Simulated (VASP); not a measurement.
# ScGe (F-43m) in VASP: single point with PBEsol

Aim: the single point of ScGe with PBEsol.

Everything below comes from runs of VASP 6.6.1. Logs are shortened: lines on timing, memory, paths and dates and some standing lists are left out, and cuts for length are marked.

### 1 The cell of the first run

Symmetry: F-43m, No. 216, cubic system. Conventional cell: a = 6.568 Å, b = 6.568 Å, c = 6.568 Å, α = 90.00°, β = 90.00°, γ = 90.00°. Within 3.7 Å of Sc (site symmetry -43m) lie 4 Ge at 2.84 Å. Within 3.7 Å of Ge (site symmetry -43m) lie 4 Sc at 2.84 Å.

### 2 Single point, PBEsol (Ga replaced by Sc, lengths x 1.119, strained)

INCAR

```
SYSTEM = ScGe
  PREC = Accurate
  ENCUT = 500
  EDIFF = 1E-6
  ISMEAR = 0
  SIGMA = 0.1
  LREAL = .False.
  LASPH = .True.
  NELM = 120
  ALGO = Normal
  ISIF = 2
  LWAVE = .False.
  LCHARG = .False.
  GGA = PS
  NBANDS = 20
  GGA_COMPAT = .False.
```

KPOINTS

```
regular mesh
0
Gamma
  6 6 6
  0 0 0
```

POSCAR

```
ScGe
1.0
    0.0000000000      3.2840883824      3.2840883824
    3.2840883824      0.0000000000      3.2840883824
    3.2840883824      3.2840883824      0.0000000000
Sc Ge
1 1
Direct
    0.7500000000      0.7500000000      0.7500000000
    0.0000000000      0.0000000000      0.0000000000
```

Potentials or basis: VASP PAW PBE potentials, release 64 (Sc_sv, Ge_d).

Started as:

```bash
$ cat potpaw_PBE.64/Sc_sv/POTCAR potpaw_PBE.64/Ge_d/POTCAR > POTCAR
$ mpirun -np 1 vasp_std > vasp.out
```

OUTCAR:

```text
SYSTEM = ScGe
   PREC = Accurate
   ENCUT = 500
   EDIFF = 1E-6
   ISMEAR = 0
   LREAL = .False.
   LASPH = .True.
   NELM = 120
   ISIF = 2
   GGA = PS

 ion  position               nearest neighbor table
   1  0.750  0.750  0.750-   2 2.84   2 2.84   2 2.84   2 2.84
   2  0.000  0.000  0.000-   1 2.84   1 2.84   1 2.84   1 2.84

  LATTYP: Found a face centered cubic cell.
 ALAT       =     6.5681767648

  Lattice vectors:

 A1 = (   0.0000000000,   3.2840883824,   3.2840883824)
 A2 = (   3.2840883824,   0.0000000000,   3.2840883824)
 A3 = (   3.2840883824,   3.2840883824,   0.0000000000)

Analysis of symmetry for initial positions (statically):
=====================================================================
 Subroutine PRICEL returns:
 Original cell was already a primitive cell.

 Routine SETGRP: Setting up the symmetry group for a
 face centered cubic supercell.

 Subroutine GETGRP returns: Found 24 space group operations
 (whereof 24 operations were pure point group operations)
 out of a pool of 48 trial point group operations.

The static configuration has the point symmetry T_d .

Analysis of symmetry for dynamics (positions and initial velocities):
=====================================================================
 Subroutine PRICEL returns:
 Original cell was already a primitive cell.

 Routine SETGRP: Setting up the symmetry group for a
 face centered cubic supercell.

 Subroutine GETGRP returns: Found 24 space group operations
 (whereof 24 operations were pure point group operations)
 out of a pool of 48 trial point group operations.

The dynamic configuration has the point symmetry T_d .

 Subroutine INISYM returns: Found 24 space group operations
 (whereof 24 operations are pure point group operations),
 and found     1 'primitive' translations

----------------------------------------------------------------------------------------

                                     Primitive cell

  volume of cell :      70.8393

  direct lattice vectors                    reciprocal lattice vectors
     0.000000000  3.284088382  3.284088382    -0.152249252  0.152249252  0.152249252
     3.284088382  0.000000000  3.284088382     0.152249252 -0.152249252  0.152249252
     3.284088382  3.284088382  0.000000000     0.152249252  0.152249252 -0.152249252

  length of vectors
     4.644402330  4.644402330  4.644402330     0.263703440  0.263703440  0.263703440

  position of ions in fractional coordinates (direct lattice)
     0.750000000  0.750000000  0.750000000
     0.000000000  0.000000000  0.000000000

  ion indices of the primitive-cell ions
   primitive index   ion index
                 1           1
                 2           2

----------------------------------------------------------------------------------------

 KPOINTS: regular mesh

Automatic generation of k-mesh.
 Grid dimensions read from file:
 generate k-points for:    6    6    6

 Generating k-lattice:

  Cartesian coordinates                     Fractional coordinates (reciprocal lattice)
    -0.025374875  0.025374875  0.025374875     0.166666667  0.000000000  0.000000000
     0.025374875 -0.025374875  0.025374875     0.000000000  0.166666667  0.000000000
     0.025374875  0.025374875 -0.025374875     0.000000000  0.000000000  0.166666667

  Length of vectors
     0.043950573  0.043950573  0.043950573

  Shift w.r.t. Gamma in fractional coordinates (k-lattice)
     0.000000000  0.000000000  0.000000000

 Subroutine IBZKPT returns following result:
 ===========================================

 Found     16 irreducible k-points:

 Following reciprocal coordinates:
            Coordinates               Weight
  0.000000  0.000000  0.000000      1.000000
  0.166667  0.000000  0.000000      8.000000
  0.333333  0.000000  0.000000      8.000000
  0.500000  0.000000  0.000000      4.000000
  0.166667  0.166667  0.000000      6.000000
  0.333333  0.166667  0.000000     24.000000
[... 8 lines left out ...]
 -0.333333  0.333333  0.166667     24.000000
 -0.333333  0.500000  0.166667     12.000000
   k-points           NKPTS =     16   k-points in BZ     NKDIM =     16   number of bands    NBANDS=     20
   number of dos      NEDOS =    301   number of ions     NIONS =      2
   total plane-waves  NPLWV =  46656
   dimension x,y,z NGX =    36 NGY =   36 NGZ =   36
   dimension x,y,z NGXF=    72 NGYF=   72 NGZF=   72
   ions per type =               1   1
   NGX,Y,Z   is equivalent  to a cutoff of  12.89, 12.89, 12.89 a.u.
   NGXF,Y,Z  is equivalent  to a cutoff of  25.77, 25.77, 25.77 a.u.
 SYSTEM =  ScGe
   PREC   = accura    normal or accurate (medium, high low for compatibility)
   ISTART =      0    job   : 0-new  1-cont  2-samecut
   ICHARG =      2    charge: 1-file 2-atom 10-const
   ISPIN  =      1    spin polarized calculation?
   LNONCOLLINEAR =      F non collinear calculations
   LSORBIT =      F    spin-orbit coupling
   LASPH  =      T    aspherical Exc in radial PAW
   ENCUT  =  500.0 eV  36.75 Ry    6.06 a.u.   8.47  8.47  8.47*2*pi/ulx,y,z
   NELM   =    120;   NELMIN=  2; NELMDL= -5     # of ELM steps
   EDIFF  = 0.1E-05   stopping-criterion for ELM
   LREAL  =      F    real-space projection
   EDIFFG = 0.1E-04   stopping-criterion for IOM
   NSW    =      0    number of steps for IOM
   IBRION =     -1    ionic relax: 0-MD 1-quasi-New 2-CG
   NFREE  =      0    steps in history (QN), initial steepest desc. (CG)
   ISIF   =      2    stress and relaxation
   ISYM   =      2    0-nonsym 1-usesym 2-fastsym
   POTIM  = 0.5000    time-step for ionic-motion
   TEBEG  =    0.0;   TEEND  =   0.0 temperature during run
   PSTRESS=    0.0 pullay stress
   NELECT =      25.0000    total number of electrons
   NUPDOWN=      -1.0000    fix difference up-down
   EMIN   =  10.00;   EMAX   =-10.00  energy-range for DOS
   EFERMI =   0.00;   METHOD = LEGACY
   ISMEAR =     0;   SIGMA  =   0.10  broadening in eV -4-tet -1-fermi 0-gaus
   EFERMI_NEDOS =   21; number of points for ismear=-14 and -15
   IALGO  =     38    algorithm
   IMIX   =      4    mixing-type and parameters
     AMIX     =   0.40;   BMIX     =  1.00
     AMIX_MAG =   1.60;   BMIX_MAG =  1.00
  volume/ion in A,a.u.               =      35.42       239.02
  Fermi-wavevector in a.u.,A,eV,Ry     =   1.156902  2.186228 18.210348  1.338423
  Thomas-Fermi vector in A             =   2.293518
   LORBIT       =      0    0 simple, 1 ext, 2 COOP (PROOUT), +10 PAW based schemes
   GGA     = PS    functional components
   LHFCALC =     F    Hartree Fock is set to
   AEXX    =    0.0000 exact exchange contribution
   IVDW    =     0    specifies the selected vdW correction
   LEPSILON=     F    determine dielectric tensor
   LRPA    =     F    only Hartree local field effects (RPA)
 non-spin polarized calculation
 Gauss-broadening in eV      SIGMA  =   0.10
  energy-cutoff  :      500.00
  volume of cell :       70.84
 maximum number of plane-waves:      1820
 NGX is ok and might be reduce to    36
   NGX = 17   NGY = 17   NGZ = 17

 number of electron      24.9999983 magnetization

 Free energy of the ion-electron system (eV)
  ---------------------------------------------------
  ext. energy  EPLUGINS =         0.00000000
  ---------------------------------------------------
  free energy    TOTEN  =       -10.60431835 eV

  energy without entropy =      -10.56158560  energy(sigma->0) =      -10.58295198

 E-fermi :   0.8827     XC(G=0):  -8.2655

 val. band max:        0.8765909884   @ k =  -0.3333   0.1667   0.0000
 cond. band min:       0.8908006760   @ k =   0.3333   0.3333   0.0000
 fundamental gap:      0.0142096876
 Fermi energy:         0.8827420165

 k-point     1 :       0.0000    0.0000    0.0000
  band No.  band energies     occupation
      1     -48.7216      2.00000
      2     -27.4092      2.00000
      3     -27.4092      2.00000
      4     -27.4092      2.00000
      5     -22.2893      2.00000
      6     -22.2893      2.00000
[... 12 lines left out ...]
     19       5.9160      0.00000
     20       7.7293      0.00000

 k-point     2 :       0.1667    0.0000    0.0000
  band No.  band energies     occupation
      1     -48.7215      2.00000
      2     -27.4110      2.00000
      3     -27.4094      2.00000
      4     -27.4094      2.00000
      5     -22.2901      2.00000
      6     -22.2895      2.00000
[... 12 lines left out ...]
     19       5.5471      0.00000
     20       7.8255      0.00000

 k-point     3 :       0.3333    0.0000    0.0000
  band No.  band energies     occupation
      1     -48.7213      2.00000
      2     -27.4147      2.00000
      3     -27.4099      2.00000
      4     -27.4099      2.00000
      5     -22.2918      2.00000
      6     -22.2898      2.00000
[... 12 lines left out ...]
     19       5.4090      0.00000
     20       8.2739      0.00000

 k-point     4 :       0.5000    0.0000    0.0000
  band No.  band energies     occupation
      1     -48.7212      2.00000
      2     -27.4166      2.00000
      3     -27.4102      2.00000
      4     -27.4102      2.00000
      5     -22.2926      2.00000
      6     -22.2899      2.00000
[... 12 lines left out ...]
     19       5.4946      0.00000
     20       8.4894      0.00000

 k-point     5 :       0.1667    0.1667    0.0000
  band No.  band energies     occupation
      1     -48.7215      2.00000
      2     -27.4111      2.00000
      3     -27.4098      2.00000
      4     -27.4098      2.00000
      5     -22.2904      2.00000
      6     -22.2896      2.00000
[... 12 lines left out ...]
     19       5.7425      0.00000
     20       7.2087      0.00000
[... 169 lines left out ...]
      6     -22.2903      2.00000
[... 12 lines left out ...]
     19       6.0556      0.00000
     20       7.1220      0.00000

 k-point    14 :       0.5000    0.3333    0.1667
  band No.  band energies     occupation
      1     -48.7212      2.00000
      2     -27.4149      2.00000
      3     -27.4121      2.00000
      4     -27.4107      2.00000
      5     -22.2922      2.00000
      6     -22.2906      2.00000
[... 12 lines left out ...]
     19       6.8398      0.00000
     20       7.7660      0.00000

 k-point    15 :      -0.3333    0.3333    0.1667
  band No.  band energies     occupation
      1     -48.7211      2.00000
      2     -27.4151      2.00000
      3     -27.4130      2.00000
      4     -27.4111      2.00000
      5     -22.2924      2.00000
      6     -22.2910      2.00000
[... 12 lines left out ...]
     19       7.1809      0.00000
     20       7.7805      0.00000

 k-point    16 :      -0.3333    0.5000    0.1667
  band No.  band energies     occupation
      1     -48.7211      2.00000
      2     -27.4155      2.00000
      3     -27.4128      2.00000
      4     -27.4117      2.00000
      5     -22.2927      2.00000
      6     -22.2909      2.00000
[... 12 lines left out ...]
     19       6.8860      0.00000
     20       7.9414      0.00000

------------------------ aborting loop because EDIFF is reached ----------------------------------------

  FORCE on cell =-STRESS in cart. coord.  units (eV):
  Direction    XX          YY          ZZ          XY          YZ          ZX
  --------------------------------------------------------------------------------------
  -------------------------------------------------------------------------------------
  Total       -2.8142631     -2.8142631     -2.8142631     -0.0000000     -0.0000000      0.0000000
  in kB      -63.6503467    -63.6503467    -63.6503467     -0.0000000     -0.0000000      0.0000000
  external PRESSURE =     -63.6503467 kB  Pullay stress =       0.0000000 kB

 VOLUME and BASIS-vectors are now :
 -----------------------------------------------------------------------------
  energy-cutoff  :      500.00
  volume of cell :       70.84
      direct lattice vectors                 reciprocal lattice vectors
     0.000000000  3.284088382  3.284088382    -0.152249252  0.152249252  0.152249252
     3.284088382  0.000000000  3.284088382     0.152249252 -0.152249252  0.152249252
     3.284088382  3.284088382  0.000000000     0.152249252  0.152249252 -0.152249252

 POSITION                                       TOTAL-FORCE (eV/Angst)
 -----------------------------------------------------------------------------------
      4.92613      4.92613      4.92613        -0.000000     -0.000000      0.000000
      0.00000      0.00000      0.00000         0.000000      0.000000     -0.000000
 -----------------------------------------------------------------------------------
    total drift:                                0.000000      0.000000      0.000000

  FREE ENERGIE OF THE ION-ELECTRON SYSTEM (eV)
  ---------------------------------------------------
  free  energy   TOTEN  =       -10.6043183519 eV

  energy  without entropy=      -10.5615856038  energy(sigma->0) =      -10.58295198
```

Wall time 26 s (1 thread of Intel Xeon (Emerald Rapids), shared host); peak memory 0.2 GiB.

What came out:

```yaml
Free_energy: -10.6043 eV
Pressure: -6.4 GPa
Band_gap_on_the_k_mesh: zero (an odd number of electrons rules out a gap without spin polarisation)
```

Levels at points of the mesh, in eV from the Fermi level:
| k point | band 10 | band 11 | band 12 | band 13 | band 14 | band 15 | band 16 | band 17 |
| --- | --- | --- | --- | --- | --- | --- | --- | --- |
| (0.00, 0.00, 0.00) | -7.68 | -0.25 | -0.25 | -0.25 | 1.84 | 1.84 | 2.91 | 5.03 |
| (0.50, 0.00, 0.00) | -6.98 | -1.83 | -0.07 | -0.07 | 1.99 | 1.99 | 1.99 | 3.59 |
| (0.50, 0.50, 0.00) | -6.76 | -1.78 | 0.16 | 0.16 | 1.00 | 1.98 | 2.17 | 2.43 |

Caveat: the cell differs from its parent crystal (Ga replaced by Sc, lengths x 1.119, strained); the cell stands under tension; the PAW data sets were made with another functional, which shifts forces and pressure a little; an odd number of electrons without spin polarisation forces a metal; a magnetic or distorted state may lie lower.
